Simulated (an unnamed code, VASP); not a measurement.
**Cross-check of TiO2 (Anatase) between VASP and the unnamed code**

Wanted: the spread between two codes on one cell, functional and k mesh. Of the first pair: The structure shown is the end of the unnamed-code relaxation below.

Program: the unnamed code. Level of theory: plane waves, with VASP 6.6.1 beside it; PBEsol. Results are calculated unless marked as measured.

**1. The structure**

Symmetry: I4_1/amd, No. 141, tetragonal system. The conventional cell has a = 3.782 Å, b = 3.782 Å, c = 9.685 Å, α = 90.00°, β = 90.00°, γ = 90.00°. Nearest to O lie 3 Ti at 1.94 to 1.99 Å. Ti has 6 O at 1.94 to 1.99 Å nearest. Farther neighbours and most contacts between anions are not listed.

**2. The unnamed code: relaxation, PBEsol**

The unnamed code runs on its PAW soft_1 files.

This run makes the geometry at which the two programs are then compared.

input.yaml

```yaml
crystal:
  lattice:
    - [-1.8973426513, 1.8973426513, 4.8094555399]
    - [1.8973426513, -1.8973426513, 4.8094555399]
    - [1.8973426513, 1.8973426513, -4.8094555399]
  atoms:
    - { symbol: O, position: [0.2074676723, 0.2074676723, 0.0] }
    - { symbol: O, position: [0.9574676723, 0.4574676723, 0.5] }
    - { symbol: O, position: [0.5425323277, 0.0425323277, 0.5] }
    - { symbol: O, position: [0.7925323277, 0.7925323277, 0.0] }
    - { symbol: Ti, position: [0.0, 0.0, 0.0] }
    - { symbol: Ti, position: [0.75, 0.25, 0.5] }
kpoints:
  mp_grid: { grid: [12, 12, 12] }
hamiltonian:
  xc: pbesol
  pseudopotentials: { kind: paw, paw: { folder: soft_1 }, xc_functional: pbe }
scf:
  occupations: { method: fixed }
output:
  forces: true
  stress: true
  eigenvalues: true
relax:
  adjacent_minimum: "off"
  f_tol: 0.001
  max_steps: 60
  cell: { stress_tol: 0.01, fix: [volume] }
```

Command:

```
$ dft run input.yaml --threads 8 --pin off --max-ram 16384MiB --backend cpu --events-out ev --progress --plain --runs-dir out
```

Numbers of over 12 decimals in the logs are rounded to 6 here.

Log:

```text
basis.fft_grid_basis auto: the FFT boxes are laid along the combinations [[1, 0, 1], [0, 1, 1], [0, 0, 1]] of the cell's own vectors, 3.795, 3.795 and 5.507 Å long. The dense box has 27×27×40 points. Along the cell's own vectors, as sized, it would have 40×40×40, 2.19 times as many. Of the 16 symmetry operations that the crystal satisfies within crystal.symmetry.tolerance (time reversal apart; of a slab, those that k [...]
Engine: dft, aarch64-unknown-linux-gnu
Pseudopotentials: kind: paw
Pseudopotential: O, paw, valence charge 6, recommended cutoff 420 eV (normal), soft_1/O.paw
Pseudopotential: Ti, paw, valence charge 12, recommended cutoff 420 eV (normal), soft_1/Ti.paw
Functional definition: PBEsol
  exchange = pbesol_x
  correlation = pbesol_c
Crystal: 6 atoms, lattice volume = 69.254 Å³
Basis set: ecut = 420 eV, 1341 PW (Γ), FFT grids on a1+a3, a2+a3, a3, exchange–correlation on 54×54×80 points (8 copies of the dense FFT grid, shifted against one another)
Bands: 30, of which v1, the nominal top of the filled ones, is band 24 counted from 1 (23 counted from 0)
Symmetry: 16 space group operations
Space group: I41/amd (ITA 141), of the structure as read, at distance tolerance 4.1e-5 Å
k-points: 163 of 1728
Non-local potential: O, projectors of the file, l = 0: 2, l = 1: 2, l = 2: 1
Non-local potential: Ti, projectors of the file, l = 0: 3, l = 1: 2, l = 2: 3, l = 3: 1
PAW form: soft (Blöchl's): semilocal exchange-correlation on the pseudo side does not see the compensation charge
PAW frozen core: O, regenerated for the run's functional, and the local potential with it (the file was generated under x = pbe(κ = 0.804, μ = 0.219515), c = pbe(β = 0.066725))
PAW frozen core: Ti, regenerated for the run's functional, and the local potential with it (the file was generated under x = pbe(κ = 0.804, μ = 0.219515), c = pbe(β = 0.066725))
PAW one-centre angular grid: O, 110 points (default); XC on 64 Gauss nodes
PAW one-centre angular grid: Ti, 590 points (default); XC on 64 Gauss nodes
Initial density: superposition of atomic densities (chi_scale 0.1, normalization cell, long waves kept (reshape's long-wave potential 0.00 eV rms))
Initial wavefunctions: pseudopotential atomic-orbital guess
Functional: x = pbesol(κ = 0.804, μ = 0.123457), c = pbesol(β = 0.046)
SCF iter   1: F=—  HF=-7200.016702 eV  |F-HF|=—  |Δ(HF+E_count)|=         —  Δρ=5.20e-2  dr2=2.02e0  ethr=3.10e-3  ⟨swp⟩=3.5  Hψ=15850  notcnv=0  defer=304
preconditioner: auto → Resta (q_TF=auto, 2.567 Å⁻¹)  ε∞=7.8  [insulator: Δε(μ)=2.146 eV  Ē_g=9.654 eV  n_scr=22 (ndim 8)  ℏωp=25.2 eV  f_vac=0.000  ε∞_Penn≈7.8]
SCF iter   2: F=—  HF=-7199.849854 eV  |F-HF|=—  |Δ(HF+E_count)|=   1.67e-1  Δρ=3.21e-2  dr2=7.32e-1  ethr=3.10e-3  ⟨swp⟩=3.0  Hψ=9362  notcnv=0  defer=326
SCF iter   3: F=—  HF=-7199.795053 eV  |F-HF|=—  |Δ(HF+E_count)|=   5.48e-2  Δρ=2.35e-2  dr2=4.46e-1  ethr=1.52e-3  ⟨swp⟩=2.0  Hψ=7203  notcnv=0  defer=327
SCF iter   4: F=—  HF=-7199.720863 eV  |F-HF|=—  |Δ(HF+E_count)|=   7.42e-2  Δρ=5.07e-3  dr2=1.86e-2  ethr=9.29e-4  ⟨swp⟩=2.6  Hψ=8921  notcnv=0  defer=299
SCF iter   5: F=—  HF=-7199.732221 eV  |F-HF|=—  |Δ(HF+E_count)|=   1.14e-2  Δρ=1.88e-3  dr2=3.00e-3  ethr=3.87e-5  ⟨swp⟩=2.2  Hψ=6814  notcnv=0  defer=652
SCF iter   6: F=—  HF=-7199.734416 eV  |F-HF|=—  |Δ(HF+E_count)|=   2.20e-3  Δρ=3.55e-4  dr2=6.11e-5  ethr=6.24e-6  ⟨swp⟩=2.0  Hψ=6964  notcnv=0  defer=652
SCF iter   7: F=—  HF=-7199.734462 eV  |F-HF|=—  |Δ(HF+E_count)|=   4.62e-5  Δρ=6.00e-5  dr2=2.23e-6  ethr=1.27e-7  ⟨swp⟩=2.0  Hψ=7228  notcnv=0  defer=268
SCF iter   8: F=—  HF=-7199.734466 eV  |F-HF|=—  |Δ(HF+E_count)|=   3.56e-6  Δρ=1.86e-5  dr2=2.46e-7  ethr=4.64e-9  ⟨swp⟩=2.5  Hψ=7959  notcnv=0  defer=268
SCF iter   9: F=-7199.734466 eV  HF=-7199.734466 eV  |F-HF|=9.90e-9  |Δ(HF+E_count)|=   8.88e-8  Δρ=2.85e-6  dr2=5.38e-9  ethr=2.08e-10  ⟨swp⟩=9.5  Hψ=20802  notcnv=0
SCF 1 converged in 9 iterations: F = -7199.734466 eV  dr2 = 5.38e-9
  greatest PAW one-centre occupation: 0.998 electrons in one spin orbital (limit 2), on the Ti atom at site 5 (counted from 0), in its partial waves of l = 0
relax step   1: F+E_penalty+E_count = -7199.73446571 eV  Δ(F+E_penalty+E_count) = +0.000e0 eV  max|allowed force component| = 1.096e-1 eV/Å  Δτ_max = 0.0000 Å  P = -4.217 GPa  Ω = 69.254 Å³  fix = [volume]  reactions: volume -4.217 GPa  (9 SCF iters, dr2 threshold 1.00e-7 eV, accepted)
[...]
relax step   6: F+E_penalty+E_count = -7199.73757674 eV  Δ(F+E_penalty+E_count) = -9.080e-5 eV  max|allowed force component| = 2.346e-4 eV/Å  Δτ_max = 0.0000 Å  P = -3.534 GPa  Ω = 69.254 Å³  fix = [volume]  reactions: volume -3.534 GPa  stress off target by 4.78e-2 GPa on what of the cell is left free  SCF on the basis re-selected at this cell (its energy is not comparable with the rows above)  (6 SCF iters)
[...]
relax step   7: F+E_penalty+E_count = -7199.73758048 eV  Δ(F+E_penalty+E_count) = -3.733e-6 eV  max|allowed force component| = 1.995e-5 eV/Å  Δτ_max = 0.0005 Å  P = -3.514 GPa  Ω = 69.254 Å³  energy of the carried Pulay correction = -3.007e-6 eV  fix = [volume]  reactions: volume -3.514 GPa  (5 SCF iters, dr2 threshold 5.71e-9 eV, accepted)
[...]
relax step   8: F+E_penalty+E_count = -7199.73757514 eV  Δ(F+E_penalty+E_count) = +5.332e-6 eV  max|allowed force component| = 4.354e-5 eV/Å  Δτ_max = 0.0000 Å  P = -3.514 GPa  Ω = 69.254 Å³  fix = [volume]  reactions: volume -3.514 GPa  stress off target by 3.20e-3 GPa on what of the cell is left free  SCF on the basis re-selected at this cell (its energy is not comparable with the rows above)  (7 SCF iters)
basis re-selected at this cell: Δ(F+E_penalty+E_count) = +5.332e-6 eV, ΔP = -0.000 GPa vs the last step (what re-selecting the basis moved, of the pressure what is left beyond the Pulay correction that the steps carried, after the strain that the cell walked since its last selection, with what the two solves' SCF thresholds leave and, on support functions, any second-order correction that the steps lacked; it is no m [...]
SCF converged after 7 iterations
Free energy (F): -7199.737575 eV
Harris-Foulkes:  -7199.737575 eV  (|F-HF|=1.82e-12)
Internal energy: -7199.737575 eV  (E = F + TS)
E sigma→0 (E₀):  -7199.737575 eV
Fermi energy:    6.904951 eV
--- Per-component energies (eV) ---
  E_band       = -470.921206
  E_kinetic    = 1228.175274
  E_local      = -3708.281350  (includes V_loc(G=0)·N_el)
  E_nonlocal   = 326.742362
  E_hartree    = 1423.861462
  E_xc         = -513.982152
  E_vxc        = -653.755979  (∫ρ·V_xc dr)
  E_paw        = -2656.790578  (= ΣΔE_a)
  E_vpaw       = -511.527419  (= ΣTr[D̂ρ^β])
  E_aug_tail   = 0.002958  (compensation charges beyond the density's cutoff)
  E_ewald      = -3299.885472
  E_core_change = 0.419921  (= ΣΔE_core)
  E_smearing   = -0.000000  (= −TS)
  E_closure    = -0.000000  (closes the sum)
  Σ components = -7199.737575   (vs F -7199.737575, Δ=0.00e0)
--- Forces (eV/Å), atoms counted from 1 ---
  atom   1  O      0.00000000    -0.00000000     0.00004354
  atom   2  O     -0.00000000     0.00000000     0.00004354
  atom   3  O     -0.00000000    -0.00000000    -0.00004354
  atom   4  O      0.00000000     0.00000000    -0.00004354
  atom   5  Ti     0.00000000     0.00000000    -0.00000000
  atom   6  Ti     0.00000000     0.00000000     0.00000000
  max |Σ_I F_I| component: 7.37e-18 eV/Å
--- Stress (GPa, compression-positive) ---
       -3.515245      -0.000000       0.000000
       -0.000000      -3.515245      -0.000000
        0.000000      -0.000000      -3.510438
  P = ⅓ Tr σ = -3.5136 GPa (-35.136 kbar)
--- Band table (eV; the first three rows and the last of 163) ---
  k-point 0: bands = [... 20 lower, 6.1280, 6.1297, 6.4902, 6.4902, 9.0386, 9.7357, 10.9892, 10.9892, ... 2 higher]
  k-point 1: bands = [... 20 lower, 5.9893, 6.1432, 6.1593, 6.5815, 9.3502, 9.7844, 10.6595, 10.8060, ... 2 higher]
  k-point 2: bands = [... 20 lower, 5.5786, 5.7175, 6.2715, 6.7090, 9.8307, 9.9818, 10.2012, 10.6327, ... 2 higher]
  k-point 162: bands = [... 20 lower, 5.6813, 5.6813, 6.8290, 6.8290, 9.3753, 9.3753, 10.6924, 10.6924, ... 2 higher]
--- Relaxed structure (6 steps of the walk, 6 accepted, 2 SCFs on fresh bases) ---
  F+E_penalty+E_count = -7199.73757514 eV   max|allowed force component| = 4.354e-5 eV/Å   (the final SCF, on the basis selected at the relaxed cell)
  cell:  # Å, volume = 69.2544 Å³
    - [-1.890855, 1.890855, 4.842517]
    - [1.890855, -1.890855, 4.842517]
    - [1.890855, 1.890855, -4.842517]
  atoms:
    - { symbol: O, position: [0.205865, 0.205865, 0] }
    - { symbol: O, position: [0.955865, 0.455865, 0.500000] }
    - { symbol: O, position: [0.544135, 0.044135, 0.500000] }
    - { symbol: O, position: [0.794135, 0.794135, 0] }
    - { symbol: Ti, position: [0, 0, 0] }
    - { symbol: Ti, position: [0.75, 0.250000, 0.500000] }
```

Elapsed: 37 s, on 8 threads of Arm Neoverse N1, shared host; peak memory 0.64 GiB.

Reading the cycles: dr2 is the Hartree energy of the density residual (eV), the measure of convergence; HF is the Harris–Foulkes estimate of the energy, which meets the free energy F at convergence.

**3. VASP: single point, PBEsol, cell relaxed in part, pair 1**

The same cell, functional and mesh now go to VASP, with its own data sets.

Lines of VASP's logs that name or quote its potential files are left out.

INCAR

```
SYSTEM = TiO2
PREC = Accurate
ENCUT = 600
EDIFF = 1E-06
NELM = 120
ISMEAR = 0
SIGMA = 0.01
LREAL = .FALSE.
ALGO = Normal
GGA = PS
NBANDS = 30
LASPH = .TRUE.
LORBIT = 11
LWAVE = .FALSE.
LCHARG = .FALSE.
ISIF = 2
GGA_COMPAT = .FALSE.
EFERMI = MIDGAP
KPAR = 2
```

POSCAR

```
TiO2
1.0
   -1.8908547555      1.8908547555      4.8425165441
    1.8908547555     -1.8908547555      4.8425165441
    1.8908547555      1.8908547555     -4.8425165441
O Ti
4 2
Direct
    0.2058649559      0.2058649559      0.0000000000
    0.9558649559      0.4558649559      0.5000000000
    0.5441350441      0.0441350441      0.5000000000
    0.7941350441      0.7941350441      0.0000000000
    0.0000000000      0.0000000000      0.0000000000
    0.7500000000      0.2500000000      0.5000000000
```

KPOINTS

```
Automatic mesh
0
Gamma
12 12 12
0 0 0
```

PAW data sets: O and Ti_sv (PBE family, release 64).

Command:

```
$ mpirun -np 2 vasp_std
```

Log:

```text
[banner, memory and clock lines left out]
running    2 mpi-ranks, on    1 nodes
 distrk:  each k-point on    1 cores,    2 groups
 distr:  one band on    1 cores,    1 groups

 POSCAR found type information on POSCAR O Ti
 POSCAR found :  2 types and       6 ions
|                                                                             |
|               ----> ADVICE to this user running VASP <----                  |
|                                                                             |
|     You enforced a specific xc type in the INCAR file but a different       |
|     [... a line on the potential file left out ...]
|     I HOPE YOU KNOW WHAT YOU ARE DOING!                                     |
|                                                                             |

 LDA part: xc-table for (Slater+PW92), standard interpolation
 POSCAR, INCAR and KPOINTS ok, starting setup
 FFT: planning ... GRIDC
 FFT: planning ... GRID_SOFT
 FFT: planning ... GRID
 WAVECAR not read
 entering main loop
       N       E                     dE             d eps       ncg     rms          rms(c)
DAV:   1     0.706405693061E+03    0.70641E+03   -0.26640E+04  9780   0.204E+03
DAV:   2     0.510854038976E+02   -0.65532E+03   -0.62285E+03 10428   0.576E+02
DAV:   3    -0.670636075929E+02   -0.11815E+03   -0.11566E+03 14582   0.215E+02
DAV:   4    -0.724376132144E+02   -0.53740E+01   -0.53666E+01 14058   0.479E+01
DAV:   5    -0.726587633871E+02   -0.22115E+00   -0.22109E+00 13590   0.786E+00    0.317E+01
DAV:   6    -0.567273174862E+02    0.15931E+02   -0.99083E+01 12914   0.961E+01    0.117E+01
DAV:   7    -0.564171422892E+02    0.31018E+00   -0.14924E+01 12826   0.313E+01    0.848E+00
DAV:   8    -0.563707986376E+02    0.46344E-01   -0.34135E+00 11914   0.187E+01    0.390E+00
DAV:   9    -0.562115538092E+02    0.15924E+00   -0.10101E+00 12120   0.949E+00    0.101E+00
DAV:  10    -0.562227302511E+02   -0.11176E-01   -0.10922E-01 11606   0.249E+00    0.573E-01
DAV:  11    -0.562168151047E+02    0.59151E-02   -0.33039E-02 11116   0.119E+00    0.955E-02
DAV:  12    -0.562170140145E+02   -0.19891E-03   -0.24842E-03 10850   0.528E-01    0.138E-01
DAV:  13    -0.562168847517E+02    0.12926E-03   -0.38285E-04 11998   0.200E-01    0.398E-02
DAV:  14    -0.562168797364E+02    0.50152E-05   -0.10371E-04 13596   0.962E-02    0.128E-02
DAV:  15    -0.562168806963E+02   -0.95981E-06   -0.15645E-05 13376   0.370E-02    0.573E-03
DAV:  16    -0.562168806380E+02    0.58286E-07   -0.55291E-07  5466   0.775E-03
   1 F= -.56216881E+02 E0= -.56216881E+02  d E =0.000000E+00
```

Hardware: 2 MPI ranks of Intel Xeon Platinum 8488C (Sapphire Rapids), shared host.

OUTCAR, selected parts (step 3):

```text
ion  position               nearest neighbor table
   1  0.206  0.206  0.000-   6 1.94   6 1.94   5 1.99
   2  0.956  0.456  0.500-   5 1.94   5 1.94   6 1.99
   3  0.544  0.044  0.500-   5 1.94   5 1.94   6 1.99
   4  0.794  0.794  0.000-   6 1.94   6 1.94   5 1.99
   5  0.000  0.000  0.000-   3 1.94   2 1.94   3 1.94   2 1.94   1 1.99   4 1.99
   6  0.750  0.250  0.500-   4 1.94   1 1.94   4 1.94   1 1.94   2 1.99   3 1.99

  LATTYP: Found a body centered tetragonal cell.
 ALAT       =     3.7817095110
 C/A-ratio  =     2.5610198404

 Subroutine GETGRP returns: Found 16 space group operations
 (whereof  8 operations were pure point group operations)

The static configuration has the point symmetry D_2d.
 The point group associated with its full space group is D_4h.

 Found    163 irreducible k-points:

   k-points           NKPTS =    163   k-points in BZ     NKDIM =    163   number of bands    NBANDS=     30

   dimension x,y,z NGX =    48 NGY =   48 NGZ =   48
   dimension x,y,z NGXF=    96 NGYF=   96 NGZF=   96

   ENCUT  =  600.0 eV  44.10 Ry    6.64 a.u.  11.05 11.05 11.05*2*pi/ulx,y,z

   NELECT =      48.0000    total number of electrons

 k-points in reciprocal lattice and weights: Automatic mesh
   0.00000000  0.00000000  0.00000000       0.001
   0.08333333  0.00000000  0.00000000       0.005
   0.16666667  0.00000000  0.00000000       0.005
   0.25000000  0.00000000 -0.00000000       0.005
   0.33333333 -0.00000000  0.00000000       0.005
   0.41666667 -0.00000000  0.00000000       0.005
   0.50000000  0.00000000 -0.00000000       0.002
   0.08333333  0.08333333  0.00000000       0.005
   0.16666667  0.08333333  0.00000000       0.009
[...]
-0.41666667 -0.41666667  0.41666667       0.001
   0.50000000  0.50000000  0.50000000       0.001

 average (electrostatic) potential at core
       1 -70.4316       2 -70.4316       3 -70.4316       4 -70.4316       5 -77.1107
       6 -77.1107

 E-fermi :   4.1652

 k-point     1 :       0.0000    0.0000    0.0000
  band No.  band energies     occupation
    ...
     20       2.3250      2.00000
     21       2.3250      2.00000
     22       2.3267      2.00000
     23       2.6918      2.00000
     24       2.6918      2.00000
     25       5.2194      0.00000
     26       5.9165      0.00000
     27       7.1694      0.00000
     28       7.1694      0.00000
     29       7.1733      0.00000
    ...

 k-point     2 :       0.0833    0.0000    0.0000
  band No.  band energies     occupation
    ...
     20       2.1606      2.00000
     21       2.3004      2.00000
     22       2.3349      2.00000
     23       2.5676      2.00000
     24       2.7051      2.00000
     25       5.3897      0.00000
     26       5.9441      0.00000
     27       6.9320      0.00000
     28       7.0235      0.00000
     29       7.1323      0.00000
    ...

 k-point     3 :       0.1667    0.0000    0.0000
  band No.  band energies     occupation
    ...
     20       1.7739      2.00000
     21       2.1362      2.00000
     22       2.3482      2.00000
     23       2.3891      2.00000
     24       2.7026      2.00000
     25       5.7772      0.00000
     26       6.0352      0.00000
     27       6.5914      0.00000
     28       6.7932      0.00000
     29       7.0868      0.00000
    ...

  Total       -1.3370777     -1.3370777     -1.2970013      0.0000000     -0.0000000      0.0000000
  in kB      -30.9328387    -30.9328387    -30.0056856      0.0000000     -0.0000000      0.0000000
  external PRESSURE =     -30.6237876 kB  Pullay stress =       0.0000000 kB

  energy-cutoff  :      600.00
  volume of cell :       69.25
      direct lattice vectors                 reciprocal lattice vectors
    -1.890854755  1.890854755  4.842516544     0.000000000  0.264430675  0.103252099
     1.890854755 -1.890854755  4.842516544     0.264430675  0.000000000  0.103252099
     1.890854755  1.890854755 -4.842516544     0.264430675  0.264430675  0.000000000

 POSITION                                       TOTAL-FORCE (eV/Angst)
 -----------------------------------------------------------------------------------
      0.00000      0.00000      1.99381         0.000000     -0.000000      0.018185
      0.00000      1.89085      4.41507        -0.000000      0.000000      0.018185
     -0.00000      1.89085      0.42745        -0.000000      0.000000     -0.018185
      0.00000      0.00000      7.69122         0.000000     -0.000000     -0.018185
      0.00000      0.00000      0.00000        -0.000000     -0.000000     -0.000000
     -0.00000      1.89085      2.42126        -0.000000     -0.000000     -0.000000
 -----------------------------------------------------------------------------------
    total drift:                               -0.000000     -0.000000      0.000000

  FREE ENERGIE OF THE ION-ELECTRON SYSTEM (eV)
  ---------------------------------------------------
  free  energy   TOTEN  =       -56.2168806380 eV

  energy  without entropy=      -56.2168806380  energy(sigma->0) =      -56.21688064

 total charge
# of ion       s       p       d       tot
------------------------------------------
    1        1.563   3.484   0.000   5.047
    2        1.563   3.484   0.000   5.047
    3        1.563   3.484   0.000   5.047
    4        1.563   3.484   0.000   5.047
    5        2.225   6.296   1.751  10.272
    6        2.225   6.296   1.751  10.272
--------------------------------------------------
tot         10.702  26.528   3.502  40.731

[... 3 further parts left out ...]
```

This run has no spin polarisation, so a moment on Ti, if there is one, isn't seen.

**4. Differences**

Known differences besides the potentials themselves: fixed occupations in the unnamed code, narrow Gaussian smearing in VASP; the cutoff is 420 eV in the unnamed code and 600 eV in VASP; the unnamed code makes its cores anew for this functional, VASP keeps those of its PBE data sets; the unnamed code's pressure holds a Pulay correction, VASP's none. Total energies have different zeros and are not compared.

The two programs side by side:

```tsv
quantity	unnamed code	VASP	difference
pressure (GPa)	-3.51	-3.06	-0.45
gap on the k mesh (eV)	2.134	2.108	+0.025
```

The largest component of a force difference here is 18 meV/Å. A gap on the mesh is an upper bound, since the band edges may lie between its points.

(Part 1 of 2 ends here.)

[Lines on the potential files, build, host, timing and source positions are cut from VASP's logs without a mark.]

[Logs are printed without paths, hosts, clocks, repeated set-up lines and the standing remarks that a program may print on its own settings, such as how far it seeks lower states.]

[Hosts, paths, dates, database ids (printed as entryN), source tags and the programs' standing remarks are cut or masked in the printed files.]

[VASP runs that did not converge can be left out without a line of their own.]
